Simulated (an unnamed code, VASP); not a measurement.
# Si54N72F (start site: F_i (void)) in two plane-wave programs

One calculation is typed for both programs; each brings its own data sets. How far apart do they land? Of the first pair: The structure shown is the start of the unnamed-code relaxation below; VASP solves that cell, so the two are compared at the walk's first step.

Calculated with the unnamed code; plane waves, with VASP 6.6.1 beside it; PBEsol.

### Step 1. Set-up

The cell holds 127 atoms: 54 Si, 72 N and 1 F. Its edges and angles: a = 13.206 Å, b = 13.206 Å, c = 8.731 Å, α = 90.0°, β = 90.0°, γ = 120.0°. It derives from Si3N4 (Si3N4 (P6_3/m)). Nearest the centre at fractional (0.000, 1.000, 0.667): F127 at 0.05 Å, N102 at 2.49 Å, N117 at 2.49 Å, N112 at 2.53 Å, N94 at 2.54 Å, N121 at 2.54 Å, N87 at 2.55 Å, Si54 at 2.75 Å. The cell carries charge −1.

### Step 2. The unnamed code: relaxation, PBEsol

The unnamed code runs on its PAW soft_1 files.

The two programs are compared at the cell with which this relaxation starts, whose forces are those of its first step.

The input, input.yaml:

```yaml
crystal:
  lattice:
    - [11.43668588, 6.60297367, 0.0]
    - [-11.43668588, 6.60297367, 0.0]
    - [0.0, 0.0, 2.91025578]
  atoms:
    - { symbol: Si, position: [0.01950046, 0.80655545, 0.75] }
    - { symbol: Si, position: [0.3528338, 0.47322211, 0.75] }
    - { symbol: Si, position: [0.68616713, 0.13988878, 0.75] }
    - { symbol: Si, position: [0.21294502, 0.01950046, 0.25] }
    - { symbol: Si, position: [0.54627835, 0.68616713, 0.25] }
    - { symbol: Si, position: [0.87961168, 0.3528338, 0.25] }
    - { symbol: Si, position: [0.13988878, 0.45372165, 0.25] }
    - { symbol: Si, position: [0.47322211, 0.12038832, 0.25] }
    - { symbol: Si, position: [0.80655545, 0.78705498, 0.25] }
    - { symbol: Si, position: [0.19344455, 0.21294502, 0.75] }
    - { symbol: Si, position: [0.52677789, 0.87961168, 0.75] }
    - { symbol: Si, position: [0.86011122, 0.54627835, 0.75] }
    - { symbol: Si, position: [0.12038832, 0.6471662, 0.75] }
    - { symbol: Si, position: [0.45372165, 0.31383287, 0.75] }
    - { symbol: Si, position: [0.78705498, 0.98049954, 0.75] }
    - { symbol: Si, position: [0.31383287, 0.86011122, 0.25] }
    - { symbol: Si, position: [0.6471662, 0.52677789, 0.25] }
    - { symbol: Si, position: [0.98049954, 0.19344455, 0.25] }
    - { symbol: "N", position: [0.0, 0.66666667, 0.75] }
    - { symbol: "N", position: [0.33333333, 0.33333333, 0.75] }
    - { symbol: "N", position: [0.66666667, 0.0, 0.75] }
    - { symbol: "N", position: [0.0, 0.33333333, 0.25] }
    - { symbol: "N", position: [0.33333333, 0.0, 0.25] }
    - { symbol: "N", position: [0.66666667, 0.66666667, 0.25] }
    - { symbol: "N", position: [0.21345843, 0.45653274, 0.75] }
    - { symbol: "N", position: [0.54679176, 0.12319941, 0.75] }
    - { symbol: "N", position: [0.8801251, 0.78986608, 0.75] }
    - { symbol: "N", position: [0.09025902, 0.8801251, 0.25] }
    - { symbol: "N", position: [0.42359235, 0.54679176, 0.25] }
    - { symbol: "N", position: [0.75692569, 0.21345843, 0.25] }
    - { symbol: "N", position: [0.12319941, 0.57640765, 0.25] }
    - { symbol: "N", position: [0.45653274, 0.24307431, 0.25] }
    - { symbol: "N", position: [0.78986608, 0.90974098, 0.25] }
    - { symbol: "N", position: [0.21013392, 0.09025902, 0.75] }
    - { symbol: "N", position: [0.54346726, 0.75692569, 0.75] }
    - { symbol: "N", position: [0.87680059, 0.42359235, 0.75] }
    - { symbol: "N", position: [0.1198749, 0.21013392, 0.25] }
    - { symbol: "N", position: [0.45320824, 0.87680059, 0.25] }
    - { symbol: "N", position: [0.78654157, 0.54346726, 0.25] }
    - { symbol: "N", position: [0.24307431, 0.78654157, 0.75] }
    - { symbol: "N", position: [0.57640765, 0.45320824, 0.75] }
    - { symbol: "N", position: [0.90974098, 0.1198749, 0.75] }
  supercell: [1, 1, 3]
  defects: [{ interstitial: { symbol: F, position: [0.0, 1.0, 0.666667] } }]
total_charge: -1
basis:
  ecutwfc: 420
  xc_grid: 2
hamiltonian:
  xc: pbesol
  pseudopotentials: { kind: paw, paw: { folder: soft_1 }, xc_functional: pbe }
kpoints:
  mp_grid: { grid: [1, 1, 1], shift: [0.25, 0.25, 0.25] }
scf:
  occupations: { method: fixed }
  max_iter: 80
output:
  forces: true
  charged_corrections: { epsilon: [4.29, 4.29, 4.37], static_epsilon: [8.29, 8.29, 8.25] }
relax:
  f_tol: 0.02
  max_steps: 80
  random_displacement: { amplitude: 0.05, seed: 8966 }
checkpoint:
  write: "../qm1.relax.run"
  compress: false
  write_wavefunctions: true
  write_every: 100000
```

Command:

```
$ dft run input.yaml --threads 4 --pin off --max-ram 15073MiB --backend cpu --events-out ev --progress --plain --runs-dir out
```

Numbers of over 12 decimals in the logs are rounded to 6 here.

What it wrote:

```text
Engine: dft, aarch64-unknown-linux-gnu
Pseudopotentials: kind: paw
Pseudopotential: Si, paw, valence charge 4, recommended cutoff 420 eV (normal), soft_1/Si.paw
Pseudopotential: N, paw, valence charge 5, recommended cutoff 420 eV (normal), soft_1/N.paw
Pseudopotential: F, paw, valence charge 7, recommended cutoff 420 eV (normal), soft_1/F.paw
Functional definition: PBEsol
  exchange = pbesol_x
  correlation = pbesol_c
Crystal: 127 atoms, lattice volume = 1318.628 Å³
Basis set: ecut = 420 eV, 25805 PW (Γ), exchange–correlation on 180×180×120 points (8 copies of the dense FFT grid, shifted against one another)
Bands: 419, of which v1, the nominal top of the filled ones, is band 292 counted from 1 (291 counted from 0)
Symmetry: 1 space group operations
k-points: 1
Non-local potential: Si, projectors of the file, l = 0: 2, l = 1: 2, l = 2: 1
Non-local potential: N, projectors of the file, l = 0: 2, l = 1: 2, l = 2: 1
Non-local potential: F, projectors of the file, l = 0: 2, l = 1: 2, l = 2: 1
PAW form: soft (Blöchl's): semilocal exchange-correlation on the pseudo side does not see the compensation charge
PAW frozen core: Si, regenerated for the run's functional, and the local potential with it (the file was generated under x = pbe(κ = 0.804, μ = 0.219515), c = pbe(β = 0.066725))
PAW frozen core: N, regenerated for the run's functional, and the local potential with it (the file was generated under x = pbe(κ = 0.804, μ = 0.219515), c = pbe(β = 0.066725))
PAW frozen core: F, regenerated for the run's functional, and the local potential with it (the file was generated under x = pbe(κ = 0.804, μ = 0.219515), c = pbe(β = 0.066725))
PAW one-centre angular grid: Si, 110 points (default); XC on 64 Gauss nodes
PAW one-centre angular grid: N, 110 points (default); XC on 64 Gauss nodes
PAW one-centre angular grid: F, 110 points (default); XC on 64 Gauss nodes
Initial density: superposition of atomic densities (chi_scale 0.1, normalization cell), built separately for each of the 2 bonded fragments (scf.initial_density.interfragment_charge_transfer: auto; true builds it for the cell as a whole; a typed value also counts as a typed key of the start: scf.initial_density.chi_scale says what that changes, if anything)
Initial wavefunctions: pseudopotential atomic-orbital guess
Functional: x = pbesol(κ = 0.804, μ = 0.123457), c = pbesol(β = 0.046)
SCF iter   1: F=—  HF=-61843.108103 eV  |F-HF|=—  |Δ(HF+E_count)|=         —  Δρ=1.47e-1  dr2=3.00e2  ethr=3.10e-3  ⟨swp⟩=7.0  Hψ=1669  notcnv=0  defer=122
preconditioner: auto → Resta (q_TF=auto, 2.382 Å⁻¹)  ε∞=3.6  [insulator: Δε(μ)=6.324 eV  Ē_g=15.382 eV  n_scr=282 (ndim 8)  ℏωp=24.7 eV  f_vac=0.009  ε∞_Penn≈3.6]
SCF iter   2: F=—  HF=-61752.300938 eV  |F-HF|=—  |Δ(HF+E_count)|=    9.08e1  Δρ=4.86e-2  dr2=1.79e1  ethr=3.10e-3  ⟨swp⟩=4.0  Hψ=950  notcnv=0  defer=123
SCF iter   3: F=—  HF=-61748.926007 eV  |F-HF|=—  |Δ(HF+E_count)|=    3.37e0  Δρ=2.36e-2  dr2=4.09e0  ethr=3.07e-3  ⟨swp⟩=2.0  Hψ=431  notcnv=0  defer=123
SCF iter   4: F=—  HF=-61748.353253 eV  |F-HF|=—  |Δ(HF+E_count)|=   5.73e-1  Δρ=5.31e-3  dr2=2.68e-1  ethr=7.01e-4  ⟨swp⟩=2.0  Hψ=587  notcnv=0  defer=124
SCF iter   5: F=—  HF=-61748.320032 eV  |F-HF|=—  |Δ(HF+E_count)|=   3.32e-2  Δρ=1.84e-3  dr2=4.08e-2  ethr=4.58e-5  ⟨swp⟩=3.0  Hψ=724  notcnv=0  defer=125
SCF iter   6: F=—  HF=-61748.338820 eV  |F-HF|=—  |Δ(HF+E_count)|=   1.88e-2  Δρ=6.56e-4  dr2=6.65e-3  ethr=6.99e-6  ⟨swp⟩=3.0  Hψ=593  notcnv=0  defer=125
SCF iter   7: F=—  HF=-61748.340704 eV  |F-HF|=—  |Δ(HF+E_count)|=   1.88e-3  Δρ=2.39e-4  dr2=1.01e-3  ethr=1.14e-6  ⟨swp⟩=2.0  Hψ=719  notcnv=0  defer=125
SCF iter   8: F=—  HF=-61748.341577 eV  |F-HF|=—  |Δ(HF+E_count)|=   8.73e-4  Δρ=6.99e-5  dr2=1.15e-4  ethr=1.73e-7  ⟨swp⟩=2.0  Hψ=530  notcnv=0  defer=125
SCF iter   9: F=—  HF=-61748.341843 eV  |F-HF|=—  |Δ(HF+E_count)|=   2.65e-4  Δρ=3.01e-5  dr2=1.26e-5  ethr=1.98e-8  ⟨swp⟩=2.0  Hψ=588  notcnv=0  defer=125
SCF iter  10: F=-61748.341850 eV  HF=-61748.341851 eV  |F-HF|=8.77e-7  |Δ(HF+E_count)|=   7.80e-6  Δρ=1.44e-5  dr2=2.70e-6  ethr=1.71e-9  ⟨swp⟩=4.0  Hψ=1230  notcnv=0
SCF 1 converged in 10 iterations: F = -61748.341850 eV  dr2 = 2.70e-6
  greatest PAW one-centre occupation: 0.929 electrons in one spin orbital (limit 2), on the F atom at site 126 (counted from 0), in its partial waves of l = 0
relax step   1: F+E_penalty+E_count = -61748.34184981 eV  Δ(F+E_penalty+E_count) = +0.000e0 eV  max|allowed force component| = 3.033e0 eV/Å  Δτ_max = 0.0000 Å  (10 SCF iters, dr2 threshold 1.00e-5 eV, accepted)
Initial density: handed on by an earlier stage of this run
Initial wavefunctions: those handed on with the density
iter 1 solved again at ethr=1.53e-4 eV; its pass at ethr=3.10e-3 eV (dr2=8.96e-1 eV) is discarded
[...]
- { symbol: N, position: [0.667048, 0.000273201, 0.249971] }
    - { symbol: N, position: [0.000277529, 0.333291, 0.083723] }
    - { symbol: N, position: [0.333229, -0.000285818, 0.083721] }
    - { symbol: N, position: [0.666701, 0.666756, 0.083730] }
    - { symbol: N, position: [0.213984, 0.457601, 0.250303] }
    - { symbol: N, position: [0.547141, 0.122989, 0.250040] }
    - { symbol: N, position: [0.879950, 0.789202, 0.250640] }
    - { symbol: N, position: [0.090250, 0.880108, 0.083775] }
    - { symbol: N, position: [0.423719, 0.546258, 0.083766] }
    - { symbol: N, position: [0.757303, 0.213890, 0.083768] }
    - { symbol: N, position: [0.122734, 0.576269, 0.083766] }
    - { symbol: N, position: [0.456783, 0.242681, 0.083763] }
    - { symbol: N, position: [0.790050, 0.909730, 0.083765] }
    - { symbol: N, position: [0.210797, 0.090538, 0.250633] }
    - { symbol: N, position: [0.542393, 0.756173, 0.250298] }
    - { symbol: N, position: [0.877007, 0.423939, 0.250047] }
    - { symbol: N, position: [0.119887, 0.209924, 0.083778] }
    - { symbol: N, position: [0.453739, 0.877251, 0.083761] }
    - { symbol: N, position: [0.786112, 0.543205, 0.083765] }
    - { symbol: N, position: [0.243823, 0.786000, 0.250297] }
    - { symbol: N, position: [0.576065, 0.452841, 0.250037] }
    - { symbol: N, position: [0.909458, 0.120039, 0.250633] }
    - { symbol: Si, position: [0.018003, 0.812299, 0.583771] }
    - { symbol: Si, position: [0.351327, 0.470688, 0.583762] }
    - { symbol: Si, position: [0.688280, 0.138727, 0.583768] }
    - { symbol: Si, position: [0.214015, 0.019605, 0.417638] }
    - { symbol: Si, position: [0.545379, 0.685220, 0.417140] }
    - { symbol: Si, position: [0.879850, 0.353760, 0.417433] }
    - { symbol: Si, position: [0.140046, 0.454608, 0.417157] }
    - { symbol: Si, position: [0.474109, 0.120139, 0.417426] }
    - { symbol: Si, position: [0.805793, 0.785973, 0.417645] }
    - { symbol: Si, position: [0.187733, 0.205512, 0.583771] }
    - { symbol: Si, position: [0.529307, 0.880425, 0.583757] }
    - { symbol: Si, position: [0.861286, 0.549374, 0.583763] }
    - { symbol: Si, position: [0.119563, 0.648668, 0.583770] }
    - { symbol: Si, position: [0.450637, 0.311700, 0.583771] }
    - { symbol: Si, position: [0.794457, 0.981990, 0.583773] }
    - { symbol: Si, position: [0.314768, 0.859935, 0.417149] }
    - { symbol: Si, position: [0.646237, 0.525867, 0.417429] }
    - { symbol: Si, position: [0.980387, 0.194187, 0.417641] }
    - { symbol: N, position: [0.000705402, 0.670242, 0.583792] }
    - { symbol: N, position: [0.329773, 0.330266, 0.583793] }
[...]
- { symbol: Si, position: [0.019791, 0.806794, 0.916583] }
    - { symbol: Si, position: [0.352738, 0.472708, 0.916996] }
    - { symbol: Si, position: [0.686696, 0.140269, 0.917067] }
    - { symbol: Si, position: [0.214038, 0.019625, 0.749865] }
    - { symbol: Si, position: [0.545387, 0.685225, 0.750345] }
    - { symbol: Si, position: [0.879853, 0.353762, 0.750082] }
[...]
- { symbol: Si, position: [0.527297, 0.879826, 0.916996] }
    - { symbol: Si, position: [0.859738, 0.546223, 0.917067] }
    - { symbol: Si, position: [0.120169, 0.647256, 0.917003] }
    - { symbol: Si, position: [0.453779, 0.313300, 0.917072] }
    - { symbol: Si, position: [0.787203, 0.980201, 0.916583] }
    - { symbol: Si, position: [0.314775, 0.859940, 0.750354] }
    - { symbol: Si, position: [0.646239, 0.525863, 0.750082] }
    - { symbol: Si, position: [0.980384, 0.194184, 0.749868] }
[...]
- { symbol: N, position: [0.542389, 0.756169, 0.917202] }
    - { symbol: N, position: [0.877003, 0.423941, 0.917472] }
    - { symbol: N, position: [0.120372, 0.212582, 0.751527] }
    - { symbol: N, position: [0.454454, 0.877140, 0.750089] }
    - { symbol: N, position: [0.785417, 0.541923, 0.750823] }
    - { symbol: N, position: [0.243834, 0.785997, 0.917202] }
    - { symbol: N, position: [0.576066, 0.452841, 0.917468] }
    - { symbol: N, position: [0.909461, 0.120026, 0.916873] }
    - { symbol: F, position: [8.057273060056041e-5, -0.000143238, 0.584400] }
```

The job ended after 4.3 min (4 threads of Arm Neoverse V1, shared host; peak memory 3.1 GiB).

In the SCF lines HF is the Harris–Foulkes energy and dr2 the Hartree energy of the density residual, in eV; the loop may stop once dr2 is under the threshold and the program's other checks hold. Hψ counts applications of the Hamiltonian.

### Step 3. VASP: single point, PBEsol, start cell, pair 1

The same cell, functional and mesh now go to VASP, with its own data sets.

Lines of VASP's logs that name or quote its potential files are left out.

The input, INCAR:

```
SYSTEM = Si54N72F
PREC = Accurate
ENCUT = 520
EDIFF = 1E-06
NELM = 120
ISMEAR = 0
SIGMA = 0.01
LREAL = Auto
ALGO = Normal
GGA = PS
NELECT = 584
NBANDS = 384
LORBIT = 11
LWAVE = .FALSE.
LCHARG = .FALSE.
ISIF = 2
ISYM = 0
LASPH = .TRUE.
GGA_COMPAT = .FALSE.
EFERMI = MIDGAP
NCORE = 4
```

The input, POSCAR:

```
Si54N72F
1.0
   11.4366858822      6.6029736727      0.0000000000
  -11.4366858822      6.6029736727      0.0000000000
    0.0000000000      0.0000000000      8.7307673276
Si N F
54 72 1
Direct
    0.0167793057      0.8081031291      0.2491398429
    0.3533620852      0.4748527875      0.2447041503
[... 1 atom line left out ...]
    0.2134584530      0.0214652460      0.0782667748
[... 4 atom lines left out ...]
    0.8085700007      0.7853921324      0.0802477003
    0.1955809229      0.2152412513      0.2546384432
[... 4 atom lines left out ...]
    0.7840992303      0.9790504621      0.2457804589
[... 2 atom lines left out ...]
    0.9814384267      0.1956713704      0.0882545567
    0.0179641162      0.8026500901      0.5858291497
[... 2 atom lines left out ...]
    0.2127035136      0.0175374468      0.4116734378
[... 4 atom lines left out ...]
    0.8061431546      0.7896870762      0.4204183736
    0.1956653581      0.2162214879      0.5796455008
[... 4 atom lines left out ...]
    0.7858333378      0.9775345896      0.5791432540
[... 2 atom lines left out ...]
    0.9838088125      0.1940353507      0.4132878434
    0.0174166268      0.8088100508      0.9159710367
[... 2 atom lines left out ...]
    0.2171217258      0.0204943966      0.7496491150
[... 4 atom lines left out ...]
    0.8042349470      0.7858652897      0.7548533540
    0.1959998647      0.2172534868      0.9174263498
[... 4 atom lines left out ...]
    0.7876832389      0.9844219640      0.9181937508
[... 2 atom lines left out ...]
    0.9786532929      0.1901278325      0.7462797662
[... 8 atom lines left out ...]
    0.8783274813      0.7923441807      0.2489218780
    0.0879897552      0.8821820670      0.0841434633
[... 4 atom lines left out ...]
    0.7889298022      0.9113436740      0.0879680985
    0.2119436496      0.0938461506      0.2532737292
[... 2 atom lines left out ...]
    0.1211644403      0.2112656296      0.0779110214
[... 4 atom lines left out ...]
    0.9106122061      0.1179398277      0.2543170510
    0.9965134836      0.6626425597      0.5831429024
    0.3334242426      0.3331269536      0.5890462782
    0.6676985246      0.9975075201      0.5865371058
[... 2 atom lines left out ...]
    0.6668591110      0.6644266756      0.4211663033
[... 2 atom lines left out ...]
    0.8765436267      0.7866694262      0.5858362511
    0.0906651348      0.8765602877      0.4168488133
[... 4 atom lines left out ...]
    0.7912780648      0.9108669924      0.4112840104
    0.2110505888      0.0875256433      0.5804962851
[... 2 atom lines left out ...]
    0.1220059905      0.2083350207      0.4191630429
[... 4 atom lines left out ...]
    0.9133967920      0.1211301255      0.5863521278
[... 1 atom line left out ...]
    0.3358630015      0.3328090573      0.9128597408
[... 1 atom line left out ...]
    0.9985222590      0.3312243231      0.7450245501
    0.3298627525      0.9959684724      0.7497449828
    0.6654716686      0.6640294676      0.7454361977
[... 2 atom lines left out ...]
    0.8840041931      0.7914216905      0.9140898733
    0.0877335684      0.8778238177      0.7544028781
[... 4 atom lines left out ...]
    0.7909010645      0.9095123487      0.7445515103
    0.2095497268      0.0877167924      0.9121248684
[... 2 atom lines left out ...]
    0.1176758876      0.2122542481      0.7508834853
[... 4 atom lines left out ...]
    0.9069404004      0.1211524464      0.9183791870
    0.0005036827      0.9995370565      0.6610816419
```

The input, KPOINTS:

```
Points of the shifted mesh
1
Reciprocal
 0.2500000000  0.2500000000  0.2500000000 1
```

PAW data sets: Si, N and F (PBE family, release 64).

Command:

```
$ mpirun -np 16 vasp_std
```

What it wrote:

```text
[banner, memory and clock lines left out]
running   16 mpi-ranks, on    1 nodes
[...]
|                                                                             |
|               ----> ADVICE to this user running VASP <----                  |
|                                                                             |
|     You enforced a specific xc type in the INCAR file but a different       |
|     [... a line on the potential file left out ...]
|     I HOPE YOU KNOW WHAT YOU ARE DOING!                                     |
|                                                                             |

 LDA part: xc-table for (Slater+PW92), standard interpolation
 POSCAR, INCAR and KPOINTS ok, starting setup
[...]
entering main loop
       N       E                     dE             d eps       ncg     rms          rms(c)
DAV:   1     0.278276399939E+04    0.27828E+04   -0.29125E+05   776   0.142E+03
DAV:   2    -0.947259306306E+03   -0.37300E+04   -0.35893E+04   936   0.304E+02
DAV:   3    -0.121318024272E+04   -0.26592E+03   -0.26375E+03   928   0.832E+01
DAV:   4    -0.121921161132E+04   -0.60314E+01   -0.60057E+01   968   0.127E+01
DAV:   5    -0.121935904033E+04   -0.14743E+00   -0.14719E+00   936   0.195E+00BRMIX: very serious problems
 the old and the new charge density differ
 old charge density:   583.00000 new  584.00000
    0.874E+01
DAV:   6    -0.107667410713E+04    0.14268E+03   -0.53321E+02   896   0.315E+01    0.398E+01
DAV:   7    -0.107442067090E+04    0.22534E+01   -0.26912E+01   968   0.761E+00    0.184E+01
DAV:   8    -0.107343801410E+04    0.98266E+00   -0.20104E+00   912   0.253E+00    0.635E+00
DAV:   9    -0.107328145204E+04    0.15656E+00   -0.37490E-01   960   0.122E+00    0.945E-01
[...]
DAV:  15    -0.107329853642E+04   -0.68355E-04   -0.90195E-05   888   0.156E-02    0.124E-02
DAV:  16    -0.107329856140E+04   -0.24982E-04   -0.30523E-05   872   0.993E-03    0.905E-03
DAV:  17    -0.107329856190E+04   -0.49631E-06   -0.73024E-06   952   0.496E-03
   1 F= -.10732986E+04 E0= -.10732986E+04  d E =0.000000E+00
```

OUTCAR, selected parts (step 3):

```text
  FREE ENERGIE OF THE ION-ELECTRON SYSTEM (eV)
  ---------------------------------------------------
  free  energy   TOTEN  =     -1073.2985618974 eV

  energy  without entropy=    -1073.2985618974  energy(sigma->0) =    -1073.29856190
```

The cell is charged against a uniform background.

The run ends at a pressure of 2.61 GPa, with forces up to 4.3 eV/Å.

### Step 4. Comparison

Known differences besides the potentials themselves: fixed occupations in the unnamed code, narrow Gaussian smearing in VASP; the cutoff is 420 eV in the unnamed code and 520 eV in VASP (PREC = Accurate, projectors in real space); the unnamed code makes its cores anew for this functional, VASP keeps those of its PBE data sets. Total energies have different zeros and are not compared.

Forces on 10 of the 127 atoms, those with the largest forces and the largest differences (eV/Å; atoms numbered as in POSCAR):

```
atom         unnamed x, y, z            VASP x, y, z
 Si5    1.226, -0.456, 2.806    1.230, -0.462, 2.833
Si13  -0.422, -0.339, -1.903  -0.415, -0.333, -1.934
Si28    1.383, -2.803, 2.877    1.390, -2.810, 2.887
Si33     1.378, 2.685, 0.632     1.376, 2.695, 0.627
Si40  -1.878, -2.250, -1.371  -1.892, -2.270, -1.375
N102  -1.536, -1.909, -3.033  -1.541, -1.929, -3.049
N111   -2.425, -2.154, 1.044   -2.425, -2.158, 1.044
N112    1.379, 0.801, -0.903    1.384, 0.832, -0.914
N117   -1.396, -1.365, 2.257   -1.399, -1.369, 2.271
N119   -1.364, 0.776, -2.150   -1.394, 0.792, -2.167
```

The forces differ by 10 meV/Å r.m.s., which is 0.9 % of the r.m.s. force of 1.142 eV/Å (both taken over all components). The cell carries a charge of -1 e against a uniform background, so its pressure also hangs on how the neutralising background is counted, and in a defect's cell a gap may be the spacing between its levels.

### Step 5. The unnamed code: relaxation, PBEsol

This run makes the geometry at which the two programs are then compared.

The structure compared here is the end of the unnamed-code relaxation.

This is the run of step 2 again, met here at its other cell.

(Part 1 of 2 ends here.)

[Lines on the potential files, build, host, timing and source positions are cut from VASP's logs without a mark.]

[Logs are printed without paths, hosts, clocks, repeated set-up lines and the standing remarks that a program may print on its own settings, such as how far it seeks lower states.]

[Hosts, paths, dates, database ids (printed as entryN), source tags and the programs' standing remarks are cut or masked in the printed files.]

[VASP runs that did not converge can be left out without a line of their own.]
